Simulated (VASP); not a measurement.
# Lu2CCl2 (R-3m) in VASP: single point with PBEsol

Aim: the single point of Lu2CCl2 with PBEsol.

Everything below comes from runs of VASP 6.6.1. Logs are shortened: lines on timing, memory, paths and dates and some standing lists are left out, and cuts for length are marked.

**1. The cell of the first run**

Symmetry: R-3m, No. 166, trigonal system. Conventional cell: a = 3.557 Å, b = 3.557 Å, c = 28.389 Å, α = 90.00°, β = 90.00°, γ = 120.00°. Within 3.2 Å of C (site symmetry -3m) lie 6 Lu at 2.42 Å. Cl (site symmetry 3m) has 3 Lu at 2.67 Å and 6 Cl at 3.56 Å and 3 C at 3.63 Å within 3.7 Å. Lu (site symmetry 3m) has 3 C at 2.42 Å and 3 Cl at 2.67 Å and 3 Lu at 3.29 Å within 3.3 Å.

**2. Single point, PBEsol**

INCAR reads:

```
SYSTEM = Lu2CCl2
PREC     = Accurate       ! precision mode
ENCUT    = 520            ! plane-wave cutoff, eV
EDIFF    = 1E-6           ! SCF threshold, eV
ISMEAR   = 0              ! smearing method
SIGMA    = 0.02           ! smearing width, eV
LREAL    = Auto         
LASPH    = .TRUE.         ! aspherical terms in the spheres
NELM     = 100            ! most SCF steps
ALGO     = Normal         ! electronic algorithm
ISIF     = 2              ! what is computed and relaxed
LWAVE    = .FALSE.        ! write WAVECAR
LCHARG   = .TRUE.         ! write CHGCAR
GGA      = PS             ! functional
LVHAR    = .TRUE.       
NBANDS   = 188            ! bands
KPAR     = 4
```

KPOINTS reads:

```
Automatic mesh
0
Gamma
  3 3 2
  0 0 0.5
```

POSCAR reads:

```
Lu2CCl2
1.0
   -5.3352778183     -3.0803240846     -0.0000000006
   -7.1137037577      6.1606481691      0.0000000011
   -1.7784259394     -1.0267746931     -9.4629491474
C Cl Lu
5 10 10
Direct
    0.3000000000      0.4000000000      0.5000000000
    0.1000000000      0.8000000000      0.5000000000
    0.9000000000      0.2000000000      0.5000000000
    0.7000000000      0.6000000000      0.5000000000
    0.5000000000      0.0000000000      0.5000000000
    0.5277207910      0.4000000000      0.8168376269
    0.3277207910      0.8000000000      0.8168376269
    0.1277207910      0.2000000000      0.8168376269
    0.9277207910      0.6000000000      0.8168376269
    0.7277207910      1.0000000000      0.8168376269
    0.0722792090      0.4000000000      0.1831623731
    0.8722792090      0.8000000000      0.1831623731
    0.6722792090      0.2000000000      0.1831623731
    0.4722792090      0.6000000000      0.1831623731
    0.2722792090      1.0000000000      0.1831623731
    0.9213946702      0.4000000000      0.6358159893
    0.7213946702      0.8000000000      0.6358159893
    0.5213946702      0.2000000000      0.6358159893
    0.3213946702      0.6000000000      0.6358159893
    0.1213946702      0.0000000000      0.6358159893
    0.6786053298      0.4000000000      0.3641840107
    0.4786053298      0.8000000000      0.3641840107
    0.2786053298      0.2000000000      0.3641840107
    0.0786053298      0.6000000000      0.3641840107
    0.8786053298      0.0000000000      0.3641840107
```

Potentials or basis: VASP PAW PBE potentials, release 64 (C, Cl, Lu).

Run with:

```console
$ cat potpaw_PBE.64/C/POTCAR potpaw_PBE.64/Cl/POTCAR potpaw_PBE.64/Lu/POTCAR > POTCAR
$ mpirun -np 4 vasp_std > vasp.out
```

OUTCAR:

```text
SYSTEM = Lu2CCl2
   PREC = Accurate
   ENCUT = 520
   EDIFF = 1E-6
   ISMEAR = 0
   LREAL = Auto
   LASPH = .TRUE.
   NELM = 100
   ISIF = 2
   GGA = PS

 ion  position               nearest neighbor table
   1  0.300  0.400  0.500-  18 2.42  24 2.42  23 2.42  19 2.42  16 2.42  21 2.42
   2  0.100  0.800  0.500-  19 2.42  25 2.42  24 2.42  20 2.42  22 2.42  17 2.42
   3  0.900  0.200  0.500-  21 2.42  20 2.42  16 2.42  25 2.42  18 2.42  23 2.42
   4  0.700  0.600  0.500-  22 2.42  16 2.42  17 2.42  21 2.42  24 2.42  19 2.42
   5  0.500  0.000  0.500-  17 2.42  23 2.42  22 2.42  18 2.42  20 2.42  25 2.42
   6  0.528  0.400  0.817-  19 2.67  18 2.67  16 2.67
   7  0.328  0.800  0.817-  20 2.67  19 2.67  17 2.67
   8  0.128  0.200  0.817-  16 2.67  20 2.67  18 2.67
   9  0.928  0.600  0.817-  17 2.67  16 2.67  19 2.67
  10  0.728  0.000  0.817-  18 2.67  17 2.67  20 2.67
  11  0.072  0.400  0.183-  23 2.67  24 2.67  21 2.67
  12  0.872  0.800  0.183-  24 2.67  25 2.67  22 2.67
  13  0.672  0.200  0.183-  25 2.67  21 2.67  23 2.67
  14  0.472  0.600  0.183-  21 2.67  22 2.67  24 2.67
  15  0.272  0.000  0.183-  22 2.67  23 2.67  25 2.67
  16  0.921  0.400  0.636-   4 2.42   3 2.42   1 2.42   8 2.67   9 2.67   6 2.67  21 3.29  24 3.29
                            23 3.29  20 3.56  17 3.56  18 3.56  19 3.56  18 3.56  19 3.56
[... 4 lines left out ...]
  19  0.321  0.600  0.636-   2 2.42   1 2.42   4 2.42   6 2.67   7 2.67   9 2.67  24 3.29  22 3.29
                            21 3.29  20 3.56  18 3.56  17 3.56  16 3.56  17 3.56  16 3.56
  20  0.121  0.000  0.636-   3 2.42   2 2.42   5 2.42   7 2.67   8 2.67  10 2.67  25 3.29  23 3.29
                            22 3.29  19 3.56  16 3.56  18 3.56  17 3.56  17 3.56  18 3.56
  21  0.679  0.400  0.364-   3 2.42   4 2.42   1 2.42  14 2.67  13 2.67  11 2.67  16 3.29  18 3.29
                            19 3.29  22 3.56  25 3.56  23 3.56  24 3.56  23 3.56  24 3.56
  22  0.479  0.800  0.364-   4 2.42   5 2.42   2 2.42  15 2.67  14 2.67  12 2.67  17 3.29  19 3.29
                            20 3.29  21 3.56  23 3.56  25 3.56  24 3.56  24 3.56  25 3.56
  23  0.279  0.200  0.364-   5 2.42   1 2.42   3 2.42  11 2.67  15 2.67  13 2.67  18 3.29  20 3.29
                            16 3.29  24 3.56  22 3.56  21 3.56  25 3.56  21 3.56  25 3.56
  24  0.079  0.600  0.364-   1 2.42   2 2.42   4 2.42  12 2.67  11 2.67  14 2.67  19 3.29  16 3.29
                            17 3.29  23 3.56  25 3.56  22 3.56  21 3.56  22 3.56  21 3.56
  25  0.879  0.000  0.364-   2 2.42   3 2.42   5 2.42  13 2.67  12 2.67  15 2.67  20 3.29  17 3.29
                            18 3.29  21 3.56  24 3.56  22 3.56  23 3.56  23 3.56  22 3.56

  LATTYP: Found a base centered monoclinic cell.
 ALAT       =     6.1606481692
 B/A-ratio  =     2.8867513459
 C/A-ratio  =     1.5717835825
 COS(beta)  =    -0.2120733013

  Lattice vectors:

 A1 = (  -1.7784259394,   9.2409722537,   0.0000000017)
 A2 = (   7.1137037577,  -6.1606481691,  -0.0000000011)
 A3 = (  -1.7784259394,  -1.0267746931,  -9.4629491474)

Analysis of symmetry for initial positions (statically):
=====================================================================
 Subroutine PRICEL returns following result:

[... 149 lines left out ...]
   IMIX   =      4    mixing-type and parameters
     AMIX     =   0.40;   BMIX     =  1.00
     AMIX_MAG =   1.60;   BMIX_MAG =  1.00
  volume/ion in A,a.u.               =      20.74       139.93
  Fermi-wavevector in a.u.,A,eV,Ry     =   1.422378  2.687904 27.526736  2.023158
  Thomas-Fermi vector in A             =   2.543088
   LORBIT       =      0    0 simple, 1 ext, 2 COOP (PROOUT), +10 PAW based schemes
   GGA     = PS    functional components
   LHFCALC =     F    Hartree Fock is set to
   AEXX    =    0.0000 exact exchange contribution
   IVDW    =     0    specifies the selected vdW correction
   LEPSILON=     F    determine dielectric tensor
   LRPA    =     F    only Hartree local field effects (RPA)
 non-spin polarized calculation
 Gauss-broadening in eV      SIGMA  =   0.02
  energy-cutoff  :      520.00
  volume of cell :      518.39
 maximum number of plane-waves:     14009
 NGX is ok and might be reduce to    48
   NGX = 23   NGY = 35   NGZ = 35

 number of electron     340.0000136 magnetization

 Free energy of the ion-electron system (eV)
  ---------------------------------------------------
  ext. energy  EPLUGINS =         0.00000000
  ---------------------------------------------------
  free energy    TOTEN  =      -156.95241935 eV

  energy without entropy =     -156.95241935  energy(sigma->0) =     -156.95241935

 E-fermi :   2.3647     XC(G=0): -10.1589

 val. band max:        2.1401386638   @ k =  -0.0000  -0.0000   0.2500
 cond. band min:       3.2133844545   @ k =  -0.0000   0.3333   0.2500
 fundamental gap:      1.0732457908
 Fermi energy:         2.3647349051

 k-point     1 :      -0.0000   -0.0000    0.2500
  band No.  band energies     occupation
      1     -52.5364      2.00000
      2     -52.5179      2.00000
      3     -52.5179      2.00000
      4     -52.5088      2.00000
      5     -52.5088      2.00000
      6     -52.5067      2.00000
[... 1099 lines left out ...]
    181       6.8216      0.00000
    182       6.8322      0.00000
 [bands above 182 left out]

------------------------ aborting loop because EDIFF is reached ----------------------------------------

  FORCE on cell =-STRESS in cart. coord.  units (eV):
  Direction    XX          YY          ZZ          XY          YZ          ZX
  --------------------------------------------------------------------------------------
  -------------------------------------------------------------------------------------
  Total        0.7751693      0.7880424      1.0386234     -0.0111484     -0.0050389     -0.0087277
  in kB        2.3957883      2.4355747      3.2100367     -0.0344560     -0.0155736     -0.0269744
  external PRESSURE =       2.6804666 kB  Pullay stress =       0.0000000 kB

 VOLUME and BASIS-vectors are now :
 -----------------------------------------------------------------------------
  energy-cutoff  :      520.00
  volume of cell :      518.39
      direct lattice vectors                 reciprocal lattice vectors
    -5.335277818 -3.080324085 -0.000000001    -0.112458998 -0.129856466  0.035225100
    -7.113703758  6.160648169  0.000000001    -0.056229499  0.097392350  0.000000000
    -1.778425939 -1.026774693 -9.462949147     0.000000000  0.000000000 -0.105675301

 POSITION                                       TOTAL-FORCE (eV/Angst)
 -----------------------------------------------------------------------------------
     -5.33528      1.02677     -4.73147        -0.000000      0.000000      0.000000
     -7.11370      4.10710     -4.73147        -0.000000      0.000000      0.000000
     -7.11370     -2.05355     -4.73147        -0.000000      0.000000      0.000000
     -8.89213      1.02677     -4.73147        -0.000000      0.000000      0.000000
     -3.55685     -2.05355     -4.73147        -0.000000      0.000000      0.000000
     -7.11370      0.00000     -7.72969        -0.000564     -0.000326     -0.033421
[... 17 lines left out ...]
     -5.33528      3.08032     -3.44625        -0.001613     -0.000931      0.024723
     -5.33528     -3.08032     -3.44625        -0.001613     -0.000931      0.024723
 -----------------------------------------------------------------------------------
    total drift:                               -0.000000     -0.000000     -0.000000

  FREE ENERGIE OF THE ION-ELECTRON SYSTEM (eV)
  ---------------------------------------------------
  free  energy   TOTEN  =      -156.9524193486 eV

  energy  without entropy=     -156.9524193486  energy(sigma->0) =     -156.95241935
```

OSZICAR:

```text
N       E                     dE             d eps       ncg     rms          rms(c)
DAV:   1     0.890617353928E+04    0.89062E+04   -0.69108E+04  2944   0.572E+03
DAV:   2     0.258757399044E+04   -0.63186E+04   -0.60156E+04  2544   0.156E+03
[... 10 lines left out ...]
DAV:  13    -0.156952849034E+03   -0.75399E-03   -0.24754E-02  3480   0.530E-01    0.198E-01
DAV:  14    -0.156952788792E+03    0.60242E-04   -0.27498E-03  3184   0.217E-01    0.164E-01
DAV:  15    -0.156952695921E+03    0.92870E-04   -0.39879E-04  3480   0.139E-01    0.118E-01
DAV:  16    -0.156952385893E+03    0.31003E-03   -0.21020E-03  3736   0.138E-01    0.146E-02
DAV:  17    -0.156952417927E+03   -0.32034E-04   -0.28511E-04  3032   0.665E-02    0.110E-02
DAV:  18    -0.156952419316E+03   -0.13891E-05   -0.30903E-05  2488   0.160E-02    0.635E-03
DAV:  19    -0.156952419349E+03   -0.32349E-07   -0.76461E-06  2088   0.198E-02
   1 F= -.15695242E+03 E0= -.15695242E+03  d E =-.394491E-57
```

stdout:

```text
POSCAR found type information on POSCAR C ClLu
 POSCAR found :  3 types and      25 ions
 scaLAPACK will be used
 -----------------------------------------------------------------------------
|                                                                             |
|                                                                             |
|     You enforced a specific xc type in the INCAR file but a different       |
|     I HOPE YOU KNOW WHAT YOU ARE DOING!                                     |
|                                                                             |
 -----------------------------------------------------------------------------

 LDA part: xc-table for (Slater+PW92), standard interpolation
 POSCAR, INCAR and KPOINTS ok, starting setup
 FFT: planning ... GRIDC
 FFT: planning ... GRID_SOFT
 FFT: planning ... GRID
 WAVECAR not read
 entering main loop
```

Run time: 8.8 min. Hardware: 4 MPI ranks of AMD EPYC 7R13 (Zen 3), shared host; peak memory 0.78 GiB.

Results:

```yaml
Free_energy: -156.9524 eV
Pressure: 0.3 GPa
Largest_force: 0.033 eV/Å
Band_gap_on_the_k_mesh: 1.07 eV
```

Forces in eV/Å, atoms in the order of the input:
```
C    0.000  0.000  0.000
C    0.000  0.000  0.000
C    0.000  0.000  0.000
C    0.000  0.000  0.000
C    0.000  0.000  0.000
Cl  -0.001  0.000 -0.033
Cl  -0.001  0.000 -0.033
Cl  -0.001  0.000 -0.033
Cl  -0.001  0.000 -0.033
Cl  -0.001  0.000 -0.033
Cl   0.001  0.000  0.033
Cl   0.001  0.000  0.033
Cl   0.001  0.000  0.033
Cl   0.001  0.000  0.033
Cl   0.001  0.000  0.033
Lu   0.002  0.001 -0.025
Lu   0.002  0.001 -0.025
Lu   0.002  0.001 -0.025
Lu   0.002  0.001 -0.025
Lu   0.002  0.001 -0.025
Lu  -0.002 -0.001  0.025
Lu  -0.002 -0.001  0.025
Lu  -0.002 -0.001  0.025
Lu  -0.002 -0.001  0.025
Lu  -0.002 -0.001  0.025
```

Caveat: the PAW data sets were made with another functional, which shifts forces and pressure a little; spin-orbit coupling is left out, which moves the levels of the heavy elements; a shifted mesh leaves out Γ, where band edges can lie; this functional lacks dispersion, which binds layers or chains, so the pressure and a relaxed spacing across them are unreliable.
